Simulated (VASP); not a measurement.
# Gap, carriers and strain in CaS (Fm-3m), part 8 of 8

Wanted: where the band edges of CaS lie, how heavy the carriers are and how strain moves the gap. The start is a cell from a database of measured crystal structures.

VASP 6.6.1, plane waves and PAW; the level of theory is named at each step.

So far, least gap on mesh and path (eV): step 3 (bands on a dense mesh) 2.35; step 8 (k-mesh 8×8×8, points per path segment 16) 2.35; step 10 (k-mesh 8×8×8, points per path segment 16, strain hydrostatic …) 2.31; step 14 (k-mesh 8×8×8, points per path segment 16, strain along x -0.5 %) 2.33; step 16 (k-mesh 8×8×8, points per path segment 16, strain along x 0.5 %) 2.35.

The database entry behind the starting cell differs from later determinations by our own check (0.1 to 0.3 % short, probably kX units), so it need not match the best structure at ambient conditions.

## Step 18: Orbitals for bands with HSE06

This step: PBE; plane waves and PAW (Ca_sv, S) (VASP 6.6.1).

The hybrid starts from PBE orbitals, which saves many expensive cycles.

The input, INCAR:

```
SYSTEM = CaS
PREC = Accurate
ENCUT = 400
EDIFF = 1E-05
NELM = 100
ISMEAR = 0
SIGMA = 0.02
LREAL = .FALSE.
ALGO = Normal
GGA = PE
NBANDS = 14
LORBIT = 11
LWAVE = .TRUE.
LCHARG = .FALSE.
KPAR = 4
```

The input, POSCAR:

```
CaS
1.0
    0.0000000000      2.8430000000      2.8430000000
    2.8430000000      0.0000000000      2.8430000000
    2.8430000000      2.8430000000      0.0000000000
Ca S
1 1
Direct
    0.0000000000      0.0000000000      0.0000000000
    0.5000000000      0.5000000000      0.5000000000
```

The input, KPOINTS:

```
Automatic mesh
0
Gamma
4 4 4
0 0 0
```

Potentials, in the order of the species: Ca_sv and S (PBE family, release 64).

Command:

```
mpirun -np 4 vasp_std
```

Log:

```text
[... set-up lines as in an earlier step ...]
 entering main loop
       N       E                     dE             d eps       ncg     rms          rms(c)
DAV:   1     0.890104062469E+02    0.89010E+02   -0.66441E+03   232   0.871E+02
DAV:   2    -0.683379055654E+01   -0.95844E+02   -0.91788E+02   272   0.232E+02
DAV:   3    -0.104400403512E+02   -0.36062E+01   -0.35766E+01   296   0.450E+01
DAV:   4    -0.106104726233E+02   -0.17043E+00   -0.17016E+00   334   0.795E+00
DAV:   5    -0.106112542837E+02   -0.78166E-03   -0.78164E-03   302   0.675E-01    0.505E+00
DAV:   6    -0.103522471262E+02    0.25901E+00   -0.46962E-01   254   0.346E+00    0.341E+00
DAV:   7    -0.103441694653E+02    0.80777E-02   -0.11613E-01   300   0.213E+00    0.180E+00
DAV:   8    -0.103510107309E+02   -0.68413E-02   -0.21227E-02   236   0.122E+00    0.283E-01
DAV:   9    -0.103506681532E+02    0.34258E-03   -0.12086E-03   290   0.322E-01    0.828E-02
DAV:  10    -0.103509352515E+02   -0.26710E-03   -0.34242E-04   294   0.135E-01    0.270E-02
DAV:  11    -0.103509743365E+02   -0.39085E-04   -0.83531E-05   236   0.808E-02    0.236E-02
DAV:  12    -0.103509736882E+02    0.64825E-06   -0.34964E-06   172   0.138E-02
   1 F= -.10350974E+02 E0= -.10350974E+02  d E =-.866955E-58
 writing wavefunctions
```

It took 1.4 s on 4 MPI ranks of AMD EPYC 9R45, shared host; peak memory 0.48 GiB; 3.6 s of CPU time.

From OUTCAR (step 18):

```text
   k-points           NKPTS =      8   k-points in BZ     NKDIM =      8   number of bands    NBANDS=     14

   NELECT =      16.0000    total number of electrons

 E-fermi :   2.9971

 k-point     1 :       0.0000    0.0000    0.0000
  band No.  band energies     occupation
    ...
      4     -17.4028      2.00000
      5      -8.5689      2.00000
      6       2.7724      2.00000
      7       2.7724      2.00000
      8       2.7724      2.00000
      9       6.9260      0.00000
     10       6.9260      0.00000
     11       6.9260      0.00000
     12       6.9444      0.00000
     13       7.5248      0.00000
    ...

  Total        0.3098540      0.3098540      0.3098540     -0.0000000      0.0000000      0.0000000
  in kB       10.8020719     10.8020719     10.8020719     -0.0000000      0.0000000      0.0000000
  external PRESSURE =      10.8020719 kB  Pullay stress =       0.0000000 kB

  FREE ENERGIE OF THE ION-ELECTRON SYSTEM (eV)
  ---------------------------------------------------
  free  energy   TOTEN  =       -10.3509736882 eV

  energy  without entropy=      -10.3509736882  energy(sigma->0) =      -10.35097369

[... 7 parts as in an earlier step ...]

[... 10 further parts left out ...]
```

A gap read on the k-mesh alone can miss the band edges.

Numbers from this step:

```
bands                          : 14
irreducible k-points           : 8
symmetry operations            : 48
free energy (TOTEN)            : -10.35 eV
Fermi energy                   : 2.997 eV
pressure                       : 1.080 GPa
least direct gap at k          : 0.5, 0.5, 0
gap on the k-mesh              : 2.337 eV
least direct gap on the k-mesh : 3.148 eV
```

At this level the gap is 2.34 eV on the k-mesh of the self-consistent run, which can miss the band edges.

## Step 19: Bands with HSE06

This step: HSE06; plane waves and PAW (Ca_sv, S) (VASP 6.6.1).

A quarter of screened exact exchange corrects much of the semilocal gap error; its cost forces a coarser mesh.

The input, INCAR:

```
SYSTEM = CaS
PREC = Accurate
ENCUT = 400
EDIFF = 1E-06
NELM = 100
ISMEAR = 0
SIGMA = 0.02
LREAL = .FALSE.
ALGO = Normal
LHFCALC = .TRUE.
AEXX = 0.25
GGA = PE
HFSCREEN = 0.2
LASPH = .TRUE.
NBANDS = 14
PRECFOCK = Fast
LORBIT = 11
LWAVE = .FALSE.
LCHARG = .FALSE.
KPAR = 4
ISIF = 2
```

POSCAR is that of step 18.

KPOINTS is that of step 18.

The input, KPOINTS_OPT:

```
Line mode
8
Line-mode
Reciprocal
  0.00000000   0.00000000   0.00000000 GAMMA
  0.50000000   0.00000000   0.50000000 X

  0.50000000   0.00000000   0.50000000 X
  0.50000000   0.25000000   0.75000000 W

  0.50000000   0.25000000   0.75000000 W
  0.37500000   0.37500000   0.75000000 K

  0.37500000   0.37500000   0.75000000 K
  0.00000000   0.00000000   0.00000000 GAMMA

  0.00000000   0.00000000   0.00000000 GAMMA
  0.50000000   0.50000000   0.50000000 L

  0.50000000   0.50000000   0.50000000 L
  0.62500000   0.25000000   0.62500000 U

  0.62500000   0.25000000   0.62500000 U
  0.50000000   0.25000000   0.75000000 W

  0.50000000   0.25000000   0.75000000 W
  0.50000000   0.50000000   0.50000000 L

  0.50000000   0.50000000   0.50000000 L
  0.37500000   0.37500000   0.75000000 K

  0.62500000   0.25000000   0.62500000 U
  0.50000000   0.00000000   0.50000000 X
```

The WAVECAR or CHGCAR of an earlier step is read.

Command:

```
mpirun -np 4 vasp_std
```

Log:

```text
[banner, memory and clock lines left out]
running    4 mpi-ranks, on    1 nodes
 distrk:  each k-point on    1 cores,    4 groups
 distr:  one band on    1 cores,    1 groups

 POSCAR found type information on POSCAR CaS
 POSCAR found :  2 types and       2 ions
 LDA part: xc-table for (Slater+PW92), standard interpolation
 found WAVECAR, reading the header
 POSCAR, INCAR and KPOINTS ok, starting setup
 FFT: planning ... GRIDC
 FFT: planning ... GRID_SOFT
 FFT: planning ... GRID
 reading WAVECAR
 the WAVECAR file was read successfully
 initial charge from wavefunction
 entering main loop
       N       E                     dE             d eps       ncg     rms          rms(c)
DAV:   1    -0.116698829502E+02   -0.11670E+02   -0.18403E-01   254   0.366E+00    0.111E+00
DAV:   2    -0.116708742177E+02   -0.99127E-03   -0.14955E-02   254   0.112E+00    0.751E-01
DAV:   3    -0.116695704908E+02    0.13037E-02   -0.17576E-03   274   0.397E-01    0.490E-01
DAV:   4    -0.116693273396E+02    0.24315E-03   -0.45714E-04   344   0.182E-01    0.299E-01
DAV:   5    -0.116692412553E+02    0.86084E-04   -0.62156E-05   306   0.636E-02    0.160E-01
DAV:   6    -0.116692080899E+02    0.33165E-04   -0.18166E-05   284   0.296E-02    0.776E-02
DAV:   7    -0.116691973446E+02    0.10745E-04   -0.58396E-06   278   0.164E-02    0.355E-02
DAV:   8    -0.116691939056E+02    0.34390E-05   -0.14290E-06   222   0.957E-03    0.165E-02
DAV:   9    -0.116691928526E+02    0.10530E-05   -0.60448E-07   184   0.676E-03    0.733E-03
DAV:  10    -0.116691925955E+02    0.25710E-06   -0.27251E-07   148   0.451E-03
   1 F= -.11669193E+02 E0= -.11669193E+02  d E =-.705181E-12
 Start KPOINTS_OPT (optional k-point list driver)
k-point batch [1-8\80]
       N       E                     dE             ncg
DAV:   1    -0.682872670623E+03   -0.26384E+04      224
DAV:   2    -0.162210668180E+04   -0.93923E+03      278
DAV:   3    -0.168019694486E+04   -0.58090E+02      310
DAV:   4    -0.168225667646E+04   -0.20597E+01      326
DAV:   5    -0.168229699144E+04   -0.40315E-01      296
DAV:   6    -0.168229767674E+04   -0.68530E-03      320
DAV:   7    -0.168229769085E+04   -0.14115E-04      260
DAV:   8    -0.168229769100E+04   -0.14424E-06      184
[...]
k-point batch [73-80\80]
       N       E                     dE             ncg
DAV:   1    -0.757973011948E+03   -0.50228E+04      224
DAV:   2    -0.165832473007E+04   -0.90035E+03      272
DAV:   3    -0.171065412724E+04   -0.52329E+02      290
DAV:   4    -0.171237345833E+04   -0.17193E+01      336
DAV:   5    -0.171240066132E+04   -0.27203E-01      272
DAV:   6    -0.171240101942E+04   -0.35810E-03      336
DAV:   7    -0.171240102623E+04   -0.68046E-05      240
DAV:   8    -0.171240102630E+04   -0.74886E-07      208
```

Elapsed: 1.7 min, on 4 MPI ranks; peak memory 0.93 GiB.

OUTCAR, selected parts (step 19):

```text
   k-points           NKPTS =      8   k-points in BZ     NKDIM =     64   number of bands    NBANDS=     14

   NELECT =      16.0000    total number of electrons

  exchange ACFDT corr.  =         0.00000000  see jH, gK, PRB 81, 115126

 E-fermi :   2.2153

 k-point     1 :       0.0000    0.0000    0.0000
  band No.  band energies     occupation
    ...
      4     -19.5521      2.00000
      5     -10.4018      2.00000
      6       2.1249      2.00000
      7       2.1249      2.00000
      8       2.1249      2.00000
      9       7.3551      0.00000
     10       7.6232      0.00000
     11       7.6232      0.00000
     12       7.6232      0.00000
     13       8.2976      0.00000
    ...

  Total        0.1879073      0.1879073      0.1879073     -0.0000000      0.0000000      0.0000000
  in kB        6.5507896      6.5507896      6.5507896     -0.0000000      0.0000000      0.0000000
  external PRESSURE =       6.5507896 kB  Pullay stress =       0.0000000 kB

 POSITION                                       TOTAL-FORCE (eV/Angst)
 -----------------------------------------------------------------------------------
      0.00000      0.00000      0.00000        -0.000000      0.000000      0.000000
      2.84300      2.84300      2.84300         0.000000     -0.000000      0.000000
 -----------------------------------------------------------------------------------
    total drift:                                0.000000      0.000000      0.000000

  FREE ENERGIE OF THE ION-ELECTRON SYSTEM (eV)
  ---------------------------------------------------
  free  energy   TOTEN  =       -11.6691925955 eV

  energy  without entropy=      -11.6691925955  energy(sigma->0) =      -11.66919260

[... 7 parts as in an earlier step ...]

[... 9 further parts left out ...]
```

The k-mesh is coarse for exact exchange; levels may shift by about 0.1 eV on a finer one. The PAW data sets were made with PBE, which is usual practice but a small mismatch for other functionals.

This step gave:

```yaml
scf_cycles: 10
free_energy_toten: -11.67 eV
fermi_energy: 2.215 eV
pressure: 0.6551 GPa
least_gap_on_mesh_and_path: 3.411 eV
least_direct_gap_on_mesh_and_path: 4.322 eV
```

Electronic bands along the path, in eV, zero at the valence-band top; v1 is the highest filled band, c1 the lowest empty one:

```csv
point,v3,v2,v1,c1,c2,c3,c4
Γ,0.00,0.00,0.00,5.23,5.50,5.50,5.50
0.57 of the way,-2.34,-0.67,-0.67,4.05,6.69,6.75,7.89
X,-2.56,-0.91,-0.91,3.41,7.16,7.18,8.55
0.57 of the way,-2.37,-1.42,-1.41,4.51,7.29,7.79,8.20
W,-1.97,-1.97,-1.69,6.17,6.17,7.40,8.14
0.57 of the way,-2.21,-2.00,-1.29,5.15,7.34,7.65,8.20
K,-2.27,-2.05,-1.12,4.85,7.94,7.95,8.20
0.57 of the way,-1.97,-0.79,-0.73,5.74,6.18,6.41,6.91
Γ,0.00,0.00,0.00,5.23,5.50,5.50,5.50
0.57 of the way,-2.32,-0.83,-0.83,5.56,6.66,6.66,7.88
L,-3.41,-1.23,-1.23,6.21,7.70,7.94,7.94
0.57 of the way,-2.90,-1.67,-1.20,5.95,7.26,7.93,8.43
U,-2.27,-2.05,-1.12,4.85,7.94,7.95,8.20
0.57 of the way,-2.17,-1.98,-1.41,5.36,7.06,7.54,8.18
W,-1.97,-1.97,-1.69,6.17,6.17,7.40,8.14
0.43 of the way,-2.76,-1.71,-1.29,6.26,6.56,8.23,8.37
L,-3.41,-1.23,-1.23,6.21,7.70,7.94,7.94
0.43 of the way,-3.11,-1.50,-1.21,6.20,7.24,7.91,8.38
K,-2.27,-2.05,-1.12,4.85,7.94,7.95,8.20
jump to U,-2.27,-2.05,-1.12,4.85,7.94,7.95,8.20
0.43 of the way,-2.46,-1.40,-1.00,3.97,7.54,7.64,8.42
X,-2.56,-0.91,-0.91,3.41,7.16,7.18,8.55
```

Of the projections kept (Ca, S), the largest for each band there; the rest of the weight can lie on other orbitals:

| point | v3 | v2 | v1 | c1 | c2 | c3 | c4 |
| --- | --- | --- | --- | --- | --- | --- | --- |
| Γ | S 0.98 | S 0.98 | S 0.98 | S 0.65 | Ca 1.00 | Ca 1.00 | Ca 1.00 |
| X | S 0.87 | S 0.94 | S 0.94 | Ca 1.00 | Ca 0.84 | Ca 1.00 | Ca 0.92 |
| W | S 0.88 | S 0.88 | S 0.87 | Ca 0.82 | Ca 0.82 | Ca 0.99 | Ca 0.93 |
| K | S 0.87 | S 0.87 | S 0.89 | Ca 0.87 | Ca 0.96 | Ca 0.87 | Ca 1.00 |
| Γ | S 0.98 | S 0.98 | S 0.98 | S 0.65 | Ca 1.00 | Ca 1.00 | Ca 1.00 |
| L | S 0.84 | S 0.84 | S 0.84 | S 0.52 | Ca 0.86 | Ca 0.98 | Ca 0.98 |

The electronic bands as a text plot (rows in eV, shown from -3.4 to 5.5 only):

```
    5.3 |++            +        ++++++        + +            +
    4.9 |  +            ++                     +
    4.6 |   +       +                                         +
    4.2 |    ++    +
    3.8 |      +                                               +
    3.5 |       +++                                             +
    3.1 |
    2.7 |
    2.3 |
    2.0 |
    1.6 |
    1.2 |
    0.9 |
    0.5 |
    0.1 |*                        *
   -0.3 | **                   *** **
   -0.6 |   ****              **     *
   -1.0 |  *    ***      *  ** *    * **      **             ****
   -1.4 |          **  ** **            ******  **  *********  *
   -1.7 |   *        **    *         *       *    ****     ** *
   -2.1 |            ******   *               ******         *
   -2.5 |    ********     * **        *      **     *       *****
   -2.8 |                  *           *             *     *
   -3.2 |                               *****         *****
         Γ       X    W  K        Γ      L     U  W     L   K|U X
```

At this level the gap is 3.41 eV.

## Step 20: Outcome

```yaml
gap_pbe: 2.35 eV
gap_with_spin_orbit_coupling: 2.31 eV
gap_hse06_without_spin_orbit_coupling: 3.41 eV
electron_masses_over_the_table_s_valid_entries_with_spin_orbit_coupling: 0.31 to 1.4 electron masses
hole_masses_over_the_table_s_valid_entries_with_spin_orbit_coupling: 0.32 to 1.2 electron masses
mean_electronic_dielectric_constant: 5.02
```

What this shows: In this Fm-3m structure the PBE gap is 2.35 eV and indirect; the smallest direct gap is 3.15 eV. Spin-orbit coupling changes the gap by -31 meV on the same mesh. HSE06, on a coarser mesh, gives 3.41 eV, 1.07 eV more. The masses of the two step lengths differ by up to 4 %, so the edges with valid masses are near parabolic there; other directions were not tested. The strain series leaves spin-orbit coupling out, which changes how the degenerate or nearly degenerate top splits under uniaxial strain, so those slopes would differ with it. Stretching all axes by 0.5 % moves the gap by +33 meV. Where a small direct gap sets a mass, a semilocal functional that makes the gap too small makes the mass too light; phonons, excitons and temperature are left out.

[Lines on the potential files, build, host, timing and source positions are cut from VASP's logs without a mark.]

[Logs are printed without paths, hosts, clocks, repeated set-up lines and the standing remarks that a program may print on its own settings, such as how far it seeks lower states.]

[Hosts, paths, dates, database ids (printed as entryN), source tags and the programs' standing remarks are cut or masked in the printed files.]

[In band tables of VASP the shares of atoms and orbitals are scaled to a sum of 1 inside the atoms' spheres.]

[Gaps and slopes under strain along one axis are those of the sampled path and mesh points; where strain splits equal valleys, another of them can be the edge.]
